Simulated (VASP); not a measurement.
# BIr (P-6m2) in VASP: single point with PBEsol

Aim: the single point of BIr with PBEsol.

Program: VASP 6.6.1. These are calculated values, not measurements. Logs are shortened: lines on timing, memory, paths and dates and some standing lists are left out, and cuts for length are marked.

### 1 The cell of the first run

Symmetry: P-6m2, No. 187, hexagonal system. The conventional cell has a = 3.078 Å, b = 3.078 Å, c = 2.694 Å, α = 90.00°, β = 90.00°, γ = 120.00°. B (site symmetry -6m2) has 6 Ir at 2.23 Å and 2 B at 2.69 Å within 2.9 Å. Ir (site symmetry -6m2) has 6 B at 2.23 Å and 2 Ir at 2.69 Å within 2.9 Å.

### 2 Single point, PBEsol (strained)

INCAR reads:

```
PREC = Accurate
ENCUT = 560
EDIFF = 1E-6
ISMEAR = 0
SIGMA = 0.1
LREAL = F
LASPH = T
NELM = 120
ALGO = Normal
ISIF = 2
LWAVE = F
LCHARG = F
GGA = PS
NBANDS = 17
GGA_COMPAT = F
```

KPOINTS reads:

```
Automatic mesh
0
Gamma
  15 15 16
```

POSCAR reads:

```
BIr
1.0
    3.0777007437      0.0000000000      0.0000000000
   -1.5388503719      2.6653670293      0.0000000000
    0.0000000000      0.0000000000      2.6940525014
B Ir
1 1
Direct
    0.3333333300      0.6666666700      0.5000000000
    0.0000000000      0.0000000000      0.0000000000
```

Potentials or basis: VASP PAW PBE potentials, release 64 (B, Ir_sv_GW).

The run is started by

```bash
$ cat potpaw_PBE.64/B/POTCAR potpaw_PBE.64/Ir_sv_GW/POTCAR > POTCAR
$ mpirun -np 1 vasp_std > vasp.out
```

OUTCAR:

```text
PREC = Accurate
   ENCUT = 560
   EDIFF = 1E-6
   ISMEAR = 0
   LREAL = F
   LASPH = T
   NELM = 120
   ISIF = 2
   GGA = PS

 ion  position               nearest neighbor table
   1  0.333  0.667  0.500-   2 2.23   2 2.23   2 2.23   2 2.23   2 2.23   2 2.23
   2  0.000  0.000  0.000-   1 2.23   1 2.23   1 2.23   1 2.23   1 2.23   1 2.23

  LATTYP: Found a hexagonal cell.
 ALAT       =     3.0777007437
 C/A-ratio  =     0.8753458266

  Lattice vectors:

 A1 = (   3.0777007437,   0.0000000000,   0.0000000000)
 A2 = (  -1.5388503719,   2.6653670293,   0.0000000000)
 A3 = (   0.0000000000,   0.0000000000,   2.6940525014)

Analysis of symmetry for initial positions (statically):
=====================================================================
 Subroutine PRICEL returns:
 Original cell was already a primitive cell.

 Routine SETGRP: Setting up the symmetry group for a
 hexagonal supercell.

 Subroutine GETGRP returns: Found 12 space group operations
 (whereof 12 operations were pure point group operations)
 out of a pool of 24 trial point group operations.

The static configuration has the point symmetry D_3h.

Analysis of symmetry for dynamics (positions and initial velocities):
=====================================================================
 Subroutine PRICEL returns:
 Original cell was already a primitive cell.

 Routine SETGRP: Setting up the symmetry group for a
 hexagonal supercell.

 Subroutine GETGRP returns: Found 12 space group operations
 (whereof 12 operations were pure point group operations)
 out of a pool of 24 trial point group operations.

The dynamic configuration has the point symmetry D_3h.

 Subroutine INISYM returns: Found 12 space group operations
 (whereof 12 operations are pure point group operations),
 and found     1 'primitive' translations

----------------------------------------------------------------------------------------

                                     Primitive cell

  volume of cell :      22.0999

  direct lattice vectors                    reciprocal lattice vectors
     3.077700744  0.000000000  0.000000000     0.324917880  0.187591425  0.000000000
    -1.538850372  2.665367029  0.000000000     0.000000000  0.375182851  0.000000000
     0.000000000  0.000000000  2.694052501     0.000000000  0.000000000  0.371188015

  length of vectors
     3.077700744  3.077700744  2.694052501     0.375182851  0.375182851  0.371188015

  position of ions in fractional coordinates (direct lattice)
     0.333333330  0.666666670  0.500000000
     0.000000000  0.000000000  0.000000000

  ion indices of the primitive-cell ions
   primitive index   ion index
                 1           1
                 2           2

----------------------------------------------------------------------------------------

 KPOINTS: Automatic mesh

Automatic generation of k-mesh.
 Grid dimensions read from file:
 generate k-points for:   15   15   16

 Generating k-lattice:

  Cartesian coordinates                     Fractional coordinates (reciprocal lattice)
     0.021661192  0.012506095  0.000000000     0.066666667  0.000000000  0.000000000
     0.000000000  0.025012190  0.000000000     0.000000000  0.066666667  0.000000000
     0.000000000  0.000000000  0.023199251     0.000000000  0.000000000  0.062500000

  Length of vectors
     0.025012190  0.025012190  0.023199251

  Shift w.r.t. Gamma in fractional coordinates (k-lattice)
     0.000000000  0.000000000  0.000000000

 Subroutine IBZKPT returns following result:
 ===========================================

 Found    243 irreducible k-points:

 Following reciprocal coordinates:
            Coordinates               Weight
  0.000000  0.000000  0.000000      1.000000
  0.066667  0.000000  0.000000      6.000000
  0.133333  0.000000  0.000000      6.000000
  0.200000 -0.000000  0.000000      6.000000
  0.266667  0.000000  0.000000      6.000000
  0.333333  0.000000  0.000000      6.000000
[... 16 lines left out ...]
  0.333333  0.200000  0.000000     12.000000
  0.400000  0.200000  0.000000      6.000000
 [... further k-points ...]
   k-points           NKPTS =    243   k-points in BZ     NKDIM =    243   number of bands    NBANDS=     17
   number of dos      NEDOS =    301   number of ions     NIONS =      2
   total plane-waves  NPLWV =  13824
   dimension x,y,z NGX =    24 NGY =   24 NGZ =   24
   dimension x,y,z NGXF=    48 NGYF=   48 NGZF=   48
   ions per type =               1   1
   NGX,Y,Z   is equivalent  to a cutoff of  12.96, 12.96, 14.81 a.u.
   NGXF,Y,Z  is equivalent  to a cutoff of  25.93, 25.93, 29.62 a.u.
 SYSTEM =  unknown system
   PREC   = accura    normal or accurate (medium, high low for compatibility)
   ISTART =      0    job   : 0-new  1-cont  2-samecut
   ICHARG =      2    charge: 1-file 2-atom 10-const
   ISPIN  =      1    spin polarized calculation?
   LNONCOLLINEAR =      F non collinear calculations
   LSORBIT =      F    spin-orbit coupling
   LASPH  =      T    aspherical Exc in radial PAW
   ENCUT  =  560.0 eV  41.16 Ry    6.42 a.u.   5.94  5.94  5.20*2*pi/ulx,y,z
   NELM   =    120;   NELMIN=  2; NELMDL= -5     # of ELM steps
   EDIFF  = 0.1E-05   stopping-criterion for ELM
   LREAL  =      F    real-space projection
   EDIFFG = 0.1E-04   stopping-criterion for IOM
   NSW    =      0    number of steps for IOM
   IBRION =     -1    ionic relax: 0-MD 1-quasi-New 2-CG
   NFREE  =      0    steps in history (QN), initial steepest desc. (CG)
   ISIF   =      2    stress and relaxation
   ISYM   =      2    0-nonsym 1-usesym 2-fastsym
   POTIM  = 0.5000    time-step for ionic-motion
   TEBEG  =    0.0;   TEEND  =   0.0 temperature during run
   PSTRESS=    0.0 pullay stress
   NELECT =      20.0000    total number of electrons
   NUPDOWN=      -1.0000    fix difference up-down
   EMIN   =  10.00;   EMAX   =-10.00  energy-range for DOS
   EFERMI =   0.00;   METHOD = LEGACY
   ISMEAR =     0;   SIGMA  =   0.10  broadening in eV -4-tet -1-fermi 0-gaus
   EFERMI_NEDOS =   21; number of points for ismear=-14 and -15
   IALGO  =     38    algorithm
   IMIX   =      4    mixing-type and parameters
     AMIX     =   0.40;   BMIX     =  1.00
     AMIX_MAG =   1.60;   BMIX_MAG =  1.00
  volume/ion in A,a.u.               =      11.05        74.57
  Fermi-wavevector in a.u.,A,eV,Ry     =   1.583513  2.992406 34.116798  2.507514
  Thomas-Fermi vector in A             =   2.683272
   LORBIT       =      0    0 simple, 1 ext, 2 COOP (PROOUT), +10 PAW based schemes
   GGA     = PS    functional components
   LHFCALC =     F    Hartree Fock is set to
   AEXX    =    0.0000 exact exchange contribution
   IVDW    =     0    specifies the selected vdW correction
   LEPSILON=     F    determine dielectric tensor
   LRPA    =     F    only Hartree local field effects (RPA)
 non-spin polarized calculation
 Gauss-broadening in eV      SIGMA  =   0.10
  energy-cutoff  :      560.00
  volume of cell :       22.10
 maximum number of plane-waves:       696
 NGX is ok and might be reduce to    24
   NGX = 11   NGY = 11   NGZ = 11

 number of electron      20.0000000 magnetization

 Free energy of the ion-electron system (eV)
  ---------------------------------------------------
  ext. energy  EPLUGINS =         0.00000000
  ---------------------------------------------------
  free energy    TOTEN  =       -17.83918332 eV

  energy without entropy =      -17.83601643  energy(sigma->0) =      -17.83759987

 E-fermi :  10.3236     XC(G=0): -13.5302

 val. band max:       10.3145898838   @ k =   0.4000   0.1333   0.3125
 cond. band min:      10.3353396629   @ k =   0.3333   0.2667   0.4375
 fundamental gap:      0.0207497791
 Fermi energy:        10.3236406163

 k-point     1 :       0.0000    0.0000    0.0000
  band No.  band energies     occupation
      1     -82.5707      2.00000
      2     -39.3422      2.00000
      3     -39.2297      2.00000
      4     -39.2297      2.00000
      5      -2.6583      2.00000
      6       4.1091      2.00000
[... 9 lines left out ...]
     16      23.9948      0.00000
     17      24.8146      0.00000

 k-point     2 :       0.0667    0.0000    0.0000
  band No.  band energies     occupation
      1     -82.5704      2.00000
      2     -39.3414      2.00000
      3     -39.2370      2.00000
      4     -39.2316      2.00000
      5      -2.5566      2.00000
      6       4.1193      2.00000
[... 9 lines left out ...]
     16      24.2814      0.00000
     17      25.5684      0.00000

 k-point     3 :       0.1333    0.0000    0.0000
  band No.  band energies     occupation
      1     -82.5694      2.00000
      2     -39.3391      2.00000
      3     -39.2577      2.00000
      4     -39.2366      2.00000
      5      -2.2587      2.00000
      6       4.1180      2.00000
[... 9 lines left out ...]
     16      25.0617      0.00000
     17      26.4211      0.00000

 k-point     4 :       0.2000   -0.0000    0.0000
  band No.  band energies     occupation
      1     -82.5682      2.00000
      2     -39.3358      2.00000
      3     -39.2884      2.00000
      4     -39.2444      2.00000
      5      -1.7870      2.00000
      6       4.0109      2.00000
[... 9 lines left out ...]
     16      26.1694      0.00000
     17      26.4366      0.00000

 k-point     5 :       0.2667    0.0000    0.0000
  band No.  band energies     occupation
      1     -82.5670      2.00000
      2     -39.3324      2.00000
      3     -39.3239      2.00000
      4     -39.2533      2.00000
      5      -1.1820      2.00000
      6       3.7555      2.00000
[... 9 lines left out ...]
     16      25.5906      0.00000
     17      27.4218      0.00000

 k-point     6 :       0.3333    0.0000    0.0000
  band No.  band energies     occupation
      1     -82.5657      2.00000
      2     -39.3574      2.00000
      3     -39.3289      2.00000
      4     -39.2618      2.00000
      5      -0.5105      2.00000
      6       3.4447      2.00000
[... 9 lines left out ...]
     16      24.9972      0.00000
     17      28.5642      0.00000

 k-point     7 :       0.4000    0.0000    0.0000
  band No.  band energies     occupation
      1     -82.5647      2.00000
      2     -39.3834      2.00000
      3     -39.3263      2.00000
      4     -39.2682      2.00000
      5       0.1184      2.00000
      6       3.1661      2.00000
[... 9 lines left out ...]
     16      25.8476      0.00000
     17      28.8131      0.00000

 k-point     8 :       0.4667    0.0000    0.0000
  band No.  band energies     occupation
      1     -82.5639      2.00000
      2     -39.3973      2.00000
      3     -39.3246      2.00000
      4     -39.2716      2.00000
      5       0.5303      2.00000
      6       2.9865      2.00000
[... 9 lines left out ...]
     16      26.6349      0.00000
     17      28.9779      0.00000
[... 203 lines left out ...]
      1     -82.5642      2.00000
      2     -39.3774      2.00000
      3     -39.3253      2.00000
      4     -39.2842      2.00000
      5       0.3865      2.00000
      6       3.0811      2.00000
[... 9 lines left out ...]
     16      25.2633      0.00000
     17      28.8913      0.00000

 k-point    20 :       0.4000    0.1333    0.0000
  band No.  band energies     occupation
      1     -82.5638      2.00000
      2     -39.3888      2.00000
      3     -39.3238      2.00000
      4     -39.2892      2.00000
      5       0.8181      2.00000
      6       2.8959      2.00000
[... 9 lines left out ...]
     16      25.8599      0.00000
     17      29.1325      0.00000

 k-point    21 :       0.2000    0.2000    0.0000
  band No.  band energies     occupation
      1     -82.5654      2.00000
      2     -39.3502      2.00000
      3     -39.3279      2.00000
      4     -39.2792      2.00000
      5      -0.2979      2.00000
      6       3.3794      2.00000
[... 9 lines left out ...]
     16      24.9519      0.00000
     17      28.8045      0.00000

 k-point    22 :       0.2667    0.2000    0.0000
  band No.  band energies     occupation
      1     -82.5644      2.00000
      2     -39.3661      2.00000
      3     -39.3254      2.00000
      4     -39.2940      2.00000
      5       0.3663      2.00000
      6       3.1078      2.00000
[... 9 lines left out ...]
     16      24.7873      0.00000
     17      28.8698      0.00000

 k-point    23 :       0.3333    0.2000    0.0000
  band No.  band energies     occupation
      1     -82.5639      2.00000
      2     -39.3765      2.00000
      3     -39.3237      2.00000
      4     -39.3048      2.00000
      5       0.9452      2.00000
      6       2.8672      2.00000
[... 9 lines left out ...]
     16      25.1669      0.00000
     17      29.2240      0.00000

 k-point    24 :       0.4000    0.2000    0.0000
  band No.  band energies     occupation
      1     -82.5633      2.00000
      2     -39.3795      2.00000
      3     -39.3229      2.00000
      4     -39.3085      2.00000
      5       1.2020      2.00000
      6       2.7499      2.00000
[... 9 lines left out ...]
     16      25.3597      0.00000
     17      29.4404      0.00000

 [... further k-points ...]

------------------------ aborting loop because EDIFF is reached ----------------------------------------

  FORCE on cell =-STRESS in cart. coord.  units (eV):
  Direction    XX          YY          ZZ          XY          YZ          ZX
  --------------------------------------------------------------------------------------
  -------------------------------------------------------------------------------------
  Total       -1.8482217     -1.8482217     -1.0486464      0.0000000      0.0000000      0.0000000
  in kB     -133.9908610   -133.9908610    -76.0239050      0.0000000      0.0000000      0.0000000
  external PRESSURE =    -114.6685423 kB  Pullay stress =       0.0000000 kB

 VOLUME and BASIS-vectors are now :
 -----------------------------------------------------------------------------
  energy-cutoff  :      560.00
  volume of cell :       22.10
      direct lattice vectors                 reciprocal lattice vectors
     3.077700744  0.000000000  0.000000000     0.324917880  0.187591425  0.000000000
    -1.538850372  2.665367029  0.000000000     0.000000000  0.375182851  0.000000000
     0.000000000  0.000000000  2.694052501     0.000000000  0.000000000  0.371188015

 POSITION                                       TOTAL-FORCE (eV/Angst)
 -----------------------------------------------------------------------------------
     -0.00000      1.77691      1.34703        -0.000000      0.000000      0.000000
      0.00000      0.00000      0.00000         0.000000     -0.000000      0.000000
 -----------------------------------------------------------------------------------
    total drift:                               -0.000000      0.000000      0.000000

  FREE ENERGIE OF THE ION-ELECTRON SYSTEM (eV)
  ---------------------------------------------------
  free  energy   TOTEN  =       -17.8391833159 eV

  energy  without entropy=      -17.8360164312  energy(sigma->0) =      -17.83759987
```

Wall time 58 s (1 thread of Intel Xeon Platinum 8259CL at 2.50GHz (Skylake/Cascade Lake), shared host); peak memory 0.23 GiB.

Results:

* Free energy: -17.8392 eV
* Pressure: -11.5 GPa
* Band gap on the k mesh: zero (bands 10 and 11 overlap by 1.28 eV)

Levels at points of the mesh, in eV from the Fermi level:
```
           k point  band 8  band 9  band 10  band 11  band 12  band 13
(0.00, 0.00, 0.00)   -4.93   -0.93    -0.93     2.99     5.66     5.66
(0.00, 0.00, 0.50)   -4.42   -3.23    -3.23     1.93     4.61     4.61
```

Caveat: the cell differs from its parent crystal (strained); the stress differs along the axes, from -13 to -8 GPa; the PAW data sets were made with another functional, which shifts forces and pressure a little; spin-orbit coupling is left out, which moves the levels of the heavy elements.

The gap in the log of VASP goes by the Fermi energy; the results here count the filled bands.